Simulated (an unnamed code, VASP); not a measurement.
# Cross-check of MoPO5 between VASP and the unnamed code, part 2 of 2

Wanted: the spread between two codes on one cell, functional and k mesh. The two relaxations start from unlike cells of this crystal (the structure described is the unnamed code's start), so only their ends are compared.

VASP 6.6.1 and the unnamed code.

So far: The structure; the unnamed code: relaxation of cell and atoms, LDA, DFT+U.

## 3. VASP: relaxation of cell and atoms, LDA, DFT+U

Level of this step: LDA, DFT+U (Mo d 4.38 eV), spin-polarised from an antiferromagnetic start; plane waves and PAW (Mo_sv, P, O) (VASP).

Its own start cell and the same functional (in two slightly different forms), mesh and smearing now go to VASP, with its own data sets.

Lines of VASP's logs that name or quote its potential files are left out.

Input file INCAR:

```
SYSTEM = MoPO5
PREC = Accurate
ENCUT = 600
EDIFF = 1E-07
NELM = 200
ISMEAR = 0
SIGMA = 0.02
LREAL = .FALSE.
ALGO = Normal
GGA = PW92
NBANDS = 70
ISPIN = 2
MAGMOM = 0.41 -0.41 0 0 0.01 0.01 0.01 0.01 0.05 -0.05 -0.01 -0.01 -0.01 -0.01
LDAU = .TRUE.
LDAUTYPE = 2
LDAUL = 2 -1 -1
LDAUU = 4.38 0 0
LDAUJ = 0 0 0
LDAUPRINT = 1
LASPH = .TRUE.
LMAXMIX = 4
LORBIT = 11
LWAVE = .FALSE.
LCHARG = .FALSE.
ISIF = 3
IBRION = 2
NSW = 80
EDIFFG = -0.005
GGA_COMPAT = .FALSE.
NELMIN = 4
KPAR = 4
```

Input file POSCAR:

```
MoPO5
1.0
    6.2202866317      0.0000000053      0.0000000000
   -0.0000000053      6.2202866317      0.0000000000
    0.0000000000      0.0000000000      3.9477326684
Mo P O
2 2 10
Direct
    0.0000000000      0.4999999194      0.7960915502
    0.5000000000      0.9999999194      0.2039084498
    0.5000000000      0.4999999194      0.5000000000
    0.0000000000      0.9999999194      0.5000000000
    0.6922650883      0.5598834486      0.7204328884
    0.0598835292      0.8077348311      0.7204328884
    0.9401164708      0.1922650077      0.7204328884
    0.3077349117      0.4401163902      0.7204328884
    0.5000000000      0.9999999194      0.7638139921
    0.0000000000      0.4999999194      0.2361860079
    0.1922650883      0.0598834486      0.2795671116
    0.5598835292      0.3077348311      0.2795671116
    0.4401164708      0.6922650077      0.2795671116
    0.8077349117      0.9401163902      0.2795671116
```

Input file KPOINTS:

```
Automatic mesh
0
Gamma
4 4 6
0 0 0
```

Potentials, in the order of the species: Mo_sv, P and O (LDA family, release 64).

Run with:

```bash
$ mpirun -np 4 vasp_std
```

Numbers of over 12 decimals in the logs are rounded to 6 here.

Log:

```text
[banner, memory and clock lines left out]
running    4 mpi-ranks, on    1 nodes
 distrk:  each k-point on    1 cores,    4 groups
 distr:  one band on    1 cores,    1 groups

 POSCAR found type information on POSCAR MoP O
 POSCAR found :  3 types and      14 ions
|                                                                             |
|               ----> ADVICE to this user running VASP <----                  |
|                                                                             |
|     You enforced a specific xc type in the INCAR file but a different       |
|     [... a line on the potential file left out ...]
|     I HOPE YOU KNOW WHAT YOU ARE DOING!                                     |
|                                                                             |

 LDA part: xc-table for (Slater(with rela. corr.)+PW92), standard interpolation
 POSCAR, INCAR and KPOINTS ok, starting setup
 FFT: planning ... GRIDC
 FFT: planning ... GRID_SOFT
 FFT: planning ... GRID
 WAVECAR not read
 entering main loop
       N       E                     dE             d eps       ncg     rms          rms(c)
DAV:   1     0.902426658850E+03    0.90243E+03   -0.60845E+04  6768   0.155E+03
DAV:   2    -0.813517317190E+02   -0.98378E+03   -0.94662E+03  7712   0.407E+02
DAV:   3    -0.134798070200E+03   -0.53446E+02   -0.52907E+02  7960   0.990E+01
DAV:   4    -0.135371273167E+03   -0.57320E+00   -0.57040E+00  8192   0.108E+01
DAV:   5    -0.135377037088E+03   -0.57639E-02   -0.57616E-02  7858   0.108E+00    0.768E+01
DAV:   6    -0.115026861250E+03    0.20350E+02   -0.78593E+01  7174   0.442E+01    0.230E+01
DAV:   7    -0.114729700469E+03    0.29716E+00   -0.10365E+01  7486   0.185E+01    0.217E+01
DAV:   8    -0.114128466866E+03    0.60123E+00   -0.78597E-01  7476   0.589E+00    0.851E+00
DAV:   9    -0.114119700587E+03    0.87663E-02   -0.41603E-01  7674   0.317E+00    0.248E+00
DAV:  10    -0.114100465358E+03    0.19235E-01   -0.47609E-02  8084   0.135E+00    0.913E-01
DAV:  11    -0.114102838652E+03   -0.23733E-02   -0.15697E-02  7540   0.499E-01    0.446E-01
DAV:  12    -0.114102324646E+03    0.51401E-03   -0.17067E-03  8420   0.267E-01    0.216E-01
DAV:  13    -0.114102349296E+03   -0.24650E-04   -0.41036E-04  7270   0.879E-02    0.101E-01
DAV:  14    -0.114102347985E+03    0.13108E-05   -0.28368E-05  7916   0.320E-02    0.366E-02
DAV:  15    -0.114102348662E+03   -0.67623E-06   -0.47108E-06  7676   0.127E-02    0.176E-02
DAV:  16    -0.114102348532E+03    0.12956E-06   -0.78506E-07  7638   0.456E-03    0.505E-03
DAV:  17    -0.114102348548E+03   -0.16147E-07   -0.28114E-07  6402   0.269E-03
   1 F= -.11410235E+03 E0= -.11410235E+03  d E =-.114102E+03  mag=     0.0000
[... from here on, the cycles between the ionic steps are left out ...]
   2 F= -.11410233E+03 E0= -.11410233E+03  d E =0.155274E-04  mag=    -0.0000
   3 F= -.11410236E+03 E0= -.11410236E+03  d E =-.770582E-05  mag=    -0.0000
   4 F= -.11410236E+03 E0= -.11410236E+03  d E =-.764696E-05  mag=     0.0000
   5 F= -.11410236E+03 E0= -.11410236E+03  d E =-.694428E-05  mag=     0.0000
   6 F= -.11410236E+03 E0= -.11410236E+03  d E =-.780461E-05  mag=     0.0000
   7 F= -.11410237E+03 E0= -.11410237E+03  d E =-.377533E-05  mag=     0.0000
   8 F= -.11410237E+03 E0= -.11410237E+03  d E =-.782771E-05  mag=     0.0000
 curvature:  -1.35 expect dE=-0.114E-04 dE for cont linesearch -0.759E-08
 trial: gam= 0.42650 g(F)=  0.433E-05 g(S)=  0.406E-05 ort =-0.537E-06 (trialstep = 0.382E+00)
 search vector abs. value=  0.173E-04
 bond charge predicted
       N       E                     dE             d eps       ncg     rms          rms(c)
DAV:   1    -0.114102375773E+03   -0.39350E-05   -0.59343E-04  6720   0.117E-01    0.220E-02
DAV:   2    -0.114102374359E+03    0.14135E-05   -0.12688E-05  7476   0.169E-02    0.107E-02
DAV:   3    -0.114102373947E+03    0.41215E-06   -0.12696E-06  7476   0.553E-03    0.414E-03
DAV:   4    -0.114102373930E+03    0.16906E-07   -0.74098E-08  4056   0.137E-03
   9 F= -.11410237E+03 E0= -.11410237E+03  d E =-.210297E-05  mag=     0.0000
 trial-energy change:   -0.000002  1 .order   -0.000002   -0.000003   -0.000001
 step:   0.7047(harm=  0.7047)  dis= 0.00028  next Energy=  -114.102375 (dE=-0.288E-05)
 reached required accuracy - stopping structural energy minimisation
```

From OUTCAR (step 3):

```text
ion  position               nearest neighbor table
   1  0.000  0.500  0.796-  10 1.74   7 1.97   5 1.97   8 1.97   6 1.97  10 2.21
   2  0.500  1.000  0.204-   9 1.74  13 1.97  14 1.97  11 1.97  12 1.97   9 2.21
   3  0.500  0.500  0.500-   5 1.53   8 1.53  12 1.53  13 1.53
   4  0.000  1.000  0.500-  14 1.53  11 1.53   6 1.53   7 1.53
   5  0.692  0.560  0.720-   3 1.53   1 1.97
   6  0.060  0.808  0.720-   4 1.53   1 1.97
   7  0.940  0.192  0.720-   4 1.53   1 1.97
   8  0.308  0.440  0.720-   3 1.53   1 1.97
   9  0.500  1.000  0.764-   2 1.74   2 2.21
  10  0.000  0.500  0.236-   1 1.74   1 2.21
  11  0.192  0.060  0.280-   4 1.53   2 1.97
  12  0.560  0.308  0.280-   3 1.53   2 1.97
  13  0.440  0.692  0.280-   3 1.53   2 1.97
  14  0.808  0.940  0.280-   4 1.53   2 1.97

  LATTYP: Found a simple tetragonal cell.
 ALAT       =     6.2202866317
 C/A-ratio  =     0.6346544624

 Subroutine GETGRP returns: Found  8 space group operations
 (whereof  4 operations were pure point group operations)

The static configuration has the point symmetry S_4 .
 The point group associated with its full space group is C_4h.

 Found     24 irreducible k-points:

   k-points           NKPTS =     24   k-points in BZ     NKDIM =     24   number of bands    NBANDS=     70

   dimension x,y,z NGX =    50 NGY =   50 NGZ =   32
   dimension x,y,z NGXF=   100 NGYF=  100 NGZF=   64

   ENCUT  =  600.0 eV  44.10 Ry    6.64 a.u.  12.42 12.42  7.88*2*pi/ulx,y,z

   NELECT =      98.0000    total number of electrons

 k-points in reciprocal lattice and weights: Automatic mesh
   0.00000000  0.00000000  0.00000000       0.010
   0.25000000  0.00000000  0.00000000       0.042
   0.50000000  0.00000000  0.00000000       0.021
   0.25000000  0.25000000  0.00000000       0.042
   0.50000000  0.25000000  0.00000000       0.042
   0.50000000  0.50000000  0.00000000       0.010
   0.00000000  0.00000000  0.16666667       0.021
   0.25000000  0.00000000  0.16666667       0.083
   0.50000000  0.00000000  0.16666667       0.042
[...]
0.50000000  0.25000000  0.50000000       0.042
   0.50000000  0.50000000  0.50000000       0.010

atom =   1  type =  1  l = 2

 onsite density matrix

spin component  1

  0.8607 -0.0000  0.0000  0.0000  0.1753
 -0.0000  0.2884  0.0000 -0.0000 -0.0000
  0.0000  0.0000  0.4376  0.0000 -0.0000
  0.0000 -0.0000  0.0000  0.2884  0.0000
  0.1753 -0.0000 -0.0000  0.0000  0.3897

spin component  2

  0.1480 -0.0000  0.0000 -0.0000 -0.0419
 -0.0000  0.2538  0.0000 -0.0000 -0.0000
  0.0000  0.0000  0.4196 -0.0000 -0.0000
 -0.0000 -0.0000 -0.0000  0.2538 -0.0000
 -0.0419 -0.0000 -0.0000 -0.0000  0.3072

 occupancies and eigenvectors

  o =  0.1377  v =  0.0000  0.0000  0.0000  0.0000  0.0000 -0.9708  0.0000  0.0000 -0.0000 -0.2398      0.0000  0.0000  0.0000  0.0000  0.0000  0.0000  0.0000  0.0000  0.0000  0.0000
  o =  0.2538  v =  0.0000  0.0000  0.0000  0.0000  0.0000  0.0000 -0.0000  0.0000  1.0000 -0.0000      0.0000  0.0000  0.0000  0.0000  0.0000  0.0000  0.0000  0.0000  0.0000  0.0000
  o =  0.2538  v =  0.0000  0.0000  0.0000  0.0000  0.0000  0.0000 -1.0000  0.0000 -0.0000  0.0000      0.0000  0.0000  0.0000  0.0000  0.0000  0.0000  0.0000  0.0000  0.0000  0.0000
  o =  0.2884  v =  0.0000  0.0000 -0.0000  1.0000 -0.0000  0.0000  0.0000  0.0000  0.0000  0.0000      0.0000  0.0000  0.0000  0.0000  0.0000  0.0000  0.0000  0.0000  0.0000  0.0000
  o =  0.2884  v =  0.0000  1.0000 -0.0000 -0.0000  0.0000  0.0000  0.0000  0.0000  0.0000  0.0000      0.0000  0.0000  0.0000  0.0000  0.0000  0.0000  0.0000  0.0000  0.0000  0.0000
  o =  0.3175  v =  0.0000  0.0000  0.0000  0.0000  0.0000  0.2398  0.0000  0.0000 -0.0000 -0.9708      0.0000  0.0000  0.0000  0.0000  0.0000  0.0000  0.0000  0.0000  0.0000  0.0000
  o =  0.3316  v =  0.3146  0.0000 -0.0000 -0.0000 -0.9492  0.0000  0.0000  0.0000  0.0000  0.0000      0.0000  0.0000  0.0000  0.0000  0.0000  0.0000  0.0000  0.0000  0.0000  0.0000
  o =  0.4196  v =  0.0000  0.0000  0.0000  0.0000  0.0000  0.0000  0.0000  1.0000 -0.0000  0.0000      0.0000  0.0000  0.0000  0.0000  0.0000  0.0000  0.0000  0.0000  0.0000  0.0000
  o =  0.4376  v =  0.0000  0.0000  1.0000  0.0000 -0.0000  0.0000  0.0000  0.0000  0.0000  0.0000      0.0000  0.0000  0.0000  0.0000  0.0000  0.0000  0.0000  0.0000  0.0000  0.0000
[...]
o =  0.9187  v =  0.0000  0.0000  0.0000  0.0000  0.0000 -0.9492  0.0000  0.0000 -0.0000 -0.3146      0.0000  0.0000  0.0000  0.0000  0.0000  0.0000  0.0000  0.0000  0.0000  0.0000

 average (electrostatic) potential at core
       1 -78.9615       2 -78.9615       3 -86.5325       4 -86.5325       5 -71.6642
       6 -71.6642       7 -71.6642       8 -71.6642       9 -72.0277      10 -72.0277
      11 -71.6642      12 -71.6642      13 -71.6642      14 -71.6642

 E-fermi :   4.5930

 spin component 1
 k-point     1 :       0.0000    0.0000    0.0000
  band No.  band energies     occupation
    ...
     45       2.1516      1.00000
     46       2.2194      1.00000
     47       2.2194      1.00000
     48       2.9431      1.00000
     49       4.1762      1.00000
     50       6.3678      0.00000
     51       6.3678      0.00000
     52       6.7599      0.00000
     53       6.7599      0.00000
     54       7.2013      0.00000
    ...

 k-point     2 :       0.2500    0.0000    0.0000
  band No.  band energies     occupation
    ...
     45       2.1903      1.00000
     46       2.2357      1.00000
     47       2.3103      1.00000
     48       2.9379      1.00000
     49       4.2334      1.00000
     50       6.1606      0.00000
     51       6.3582      0.00000
     52       6.5267      0.00000
     53       6.7522      0.00000
     54       7.2929      0.00000
    ...

 k-point     3 :       0.5000    0.0000    0.0000
  band No.  band energies     occupation
    ...
     45       2.2665      1.00000
     46       2.2805      1.00000
     47       2.6558      1.00000
     48       2.7457      1.00000
     49       4.3049      1.00000
     50       5.9445      0.00000
     51       6.3481      0.00000
     52       6.3612      0.00000
     53       6.7498      0.00000
     54       7.2904      0.00000
    ...

 k-point     4 :       0.2500    0.2500    0.0000
  band No.  band energies     occupation
    ...
     45       2.2307      1.00000
     46       2.3033      1.00000
     47       2.4389      1.00000
     48       2.9519      1.00000
     49       4.2054      1.00000
     50       6.1577      0.00000
     51       6.1731      0.00000
     52       6.4911      0.00000
     53       6.5700      0.00000
     54       7.3098      0.00000
    ...

 k-point     5 :       0.5000    0.2500    0.0000
  band No.  band energies     occupation
    ...
     45       2.2813      1.00000
     46       2.3987      1.00000
     47       2.7336      1.00000
     48       2.8046      1.00000
     49       4.2019      1.00000
     50       5.9607      0.00000
     51       6.1630      0.00000
     52       6.3821      0.00000
     53       6.5334      0.00000
     54       7.2400      0.00000
    ...

 k-point     6 :       0.5000    0.5000    0.0000
  band No.  band energies     occupation
    ...
     45       2.4078      1.00000
     46       2.4384      1.00000
     47       2.8704      1.00000
     48       2.8704      1.00000
     49       4.1018      1.00000
     50       5.9670      0.00000
     51       5.9670      0.00000
     52       6.4049      0.00000
     53       6.4049      0.00000
     54       7.0893      0.00000
    ...

  Total       -0.0053463     -0.0053463      0.0118653     -0.0000000      0.0000000      0.0000000
  in kB       -0.0560605     -0.0560605      0.1244179     -0.0000001      0.0000000      0.0000000
  external PRESSURE =       0.0040989 kB  Pullay stress =       0.0000000 kB

  energy-cutoff  :      600.00
  volume of cell :      152.79
      direct lattice vectors                 reciprocal lattice vectors
     6.220974714  0.000000006 -0.000000000     0.160746514  0.000000000  0.000000000
    -0.000000006  6.220974714 -0.000000000    -0.000000000  0.160746514  0.000000000
     0.000000000 -0.000000000  3.948118418     0.000000000  0.000000000  0.253285209

 POSITION                                       TOTAL-FORCE (eV/Angst)
 -----------------------------------------------------------------------------------
      6.22097      3.11049      3.14248         0.000000      0.000000     -0.000797
      3.11049      6.22097      0.80564         0.000000      0.000000      0.000797
      3.11049      3.11049      1.97406         0.000000      0.000000      0.000000
     -0.00000      6.22097      1.97406         0.000000      0.000000      0.000000
      4.30681      3.48355      2.84372        -0.000672      0.001423      0.001684
      0.37306      5.02465      2.84372         0.001423      0.000672      0.001684
      5.84791      1.19632      2.84372        -0.001423     -0.000672      0.001684
      1.91417      2.73743      2.84372         0.000672     -0.001423      0.001684
      3.11049      6.22097      3.01631         0.000000      0.000000      0.002968
      6.22097      3.11049      0.93181         0.000000      0.000000     -0.002968
      1.19632      0.37306      1.10440        -0.000672      0.001423     -0.001684
      3.48355      1.91417      1.10440         0.001423      0.000672     -0.001684
      2.73743      4.30681      1.10440        -0.001423     -0.000672     -0.001684
      5.02465      5.84791      1.10440         0.000672     -0.001423     -0.001684
 -----------------------------------------------------------------------------------
    total drift:                                0.000504      0.002563     -0.000000

  FREE ENERGIE OF THE ION-ELECTRON SYSTEM (eV)
  ---------------------------------------------------
  free  energy   TOTEN  =      -114.1023739304 eV

  energy  without entropy=     -114.1023739304  energy(sigma->0) =     -114.10237393

 reached required accuracy - stopping structural energy minimisation

 total charge
# of ion       s       p       d       tot
------------------------------------------
    1        2.356   6.317   3.589  12.262
    2        2.356   6.317   3.589  12.262
    3        0.910   1.549   0.000   2.459
    4        0.910   1.549   0.000   2.459
    5        1.550   3.622   0.000   5.172
    6        1.550   3.622   0.000   5.172
    7        1.550   3.622   0.000   5.172
    8        1.550   3.622   0.000   5.172
    9        1.574   3.445   0.000   5.019
   10        1.574   3.445   0.000   5.019
   11        1.550   3.622   0.000   5.172
   12        1.550   3.622   0.000   5.172
   13        1.550   3.622   0.000   5.172
   14        1.550   3.622   0.000   5.172
--------------------------------------------------
tot         22.077  51.601   7.177  80.856

 magnetization (x)
# of ion       s       p       d       tot
------------------------------------------
    1        0.006   0.006   0.878   0.890
    2       -0.006  -0.006  -0.878  -0.890
    3        0.000   0.000   0.000   0.000
    4        0.000   0.000   0.000   0.000
    5       -0.000   0.015   0.000   0.015
    6       -0.000   0.015   0.000   0.015
    7       -0.000   0.015   0.000   0.015
    8       -0.000   0.015   0.000   0.015
    9        0.001   0.051   0.000   0.053
   10       -0.001  -0.051   0.000  -0.053
   11        0.000  -0.015   0.000  -0.015
   12        0.000  -0.015   0.000  -0.015
   13        0.000  -0.015   0.000  -0.015
   14        0.000  -0.015   0.000  -0.015
--------------------------------------------------
tot          0.000   0.000   0.000   0.000

[... 1 further part left out ...]
```

## 4. Comparison

Known differences besides the potentials themselves: VASP starts from the moments at which the unnamed code ended; U acts on the PAW sphere in VASP and on atomic orbitals in the unnamed code, so only states and trends compare; the cutoff is 420 eV in the unnamed code and 600 eV in VASP; VASP's log shows a relativistic correction to its local exchange, the unnamed code's none; the unnamed code adds a Pulay correction to the stress that steers its cell, VASP none; site moments are counted in spheres of each program's own size. Total energies have different zeros and are not compared.

Both answers:

```tsv
quantity	unnamed code	VASP	difference
volume (Å³)	153.44	152.79	+0.42 %
edge a after relaxation, in the typed setting (Å)	6.171	6.221	-0.80 %
edge c after relaxation, in the typed setting (Å)	4.029	3.948	+2.05 %
moment on Mo1 (μB)	0.41	0.89	-0.48
moment on Mo2 (μB)	-0.41	-0.89	+0.48
moment on O10 (μB)	-0.06	-0.05	0.00
moment on O9 (μB)	0.06	0.05	0.00
```

The two runs ended with unlike total or site moments, perhaps in different magnetic states; the other differences may follow from that, so they don't measure the programs' precision.

## 5. Outcome

```json
{
 "difference in moment on Mo1 (relaxation of cell and atoms, LDA, DFT+U)": "-0.48 μB"
}
```

**Reading.** The difference in moment on Mo1 is -0.48 μB (relaxation of cell and atoms, LDA, DFT+U). The runs of the relaxation of cell and atoms, LDA, DFT+U pair ended with unlike moments, so it says little about numerical agreement. What causes the difference of the relaxation of cell and atoms, LDA, DFT+U pair stays open here. How closely two codes agree says nothing of how well the functional describes the real material.

[Lines on the potential files, build, host, timing and source positions are cut from VASP's logs without a mark.]

[Logs are printed without paths, hosts, clocks, repeated set-up lines and the standing remarks that a program may print on its own settings, such as how far it seeks lower states.]

[Hosts, paths, dates, database ids (printed as entryN), source tags and the programs' standing remarks are cut or masked in the printed files.]

[VASP runs that did not converge can be left out without a line of their own.]
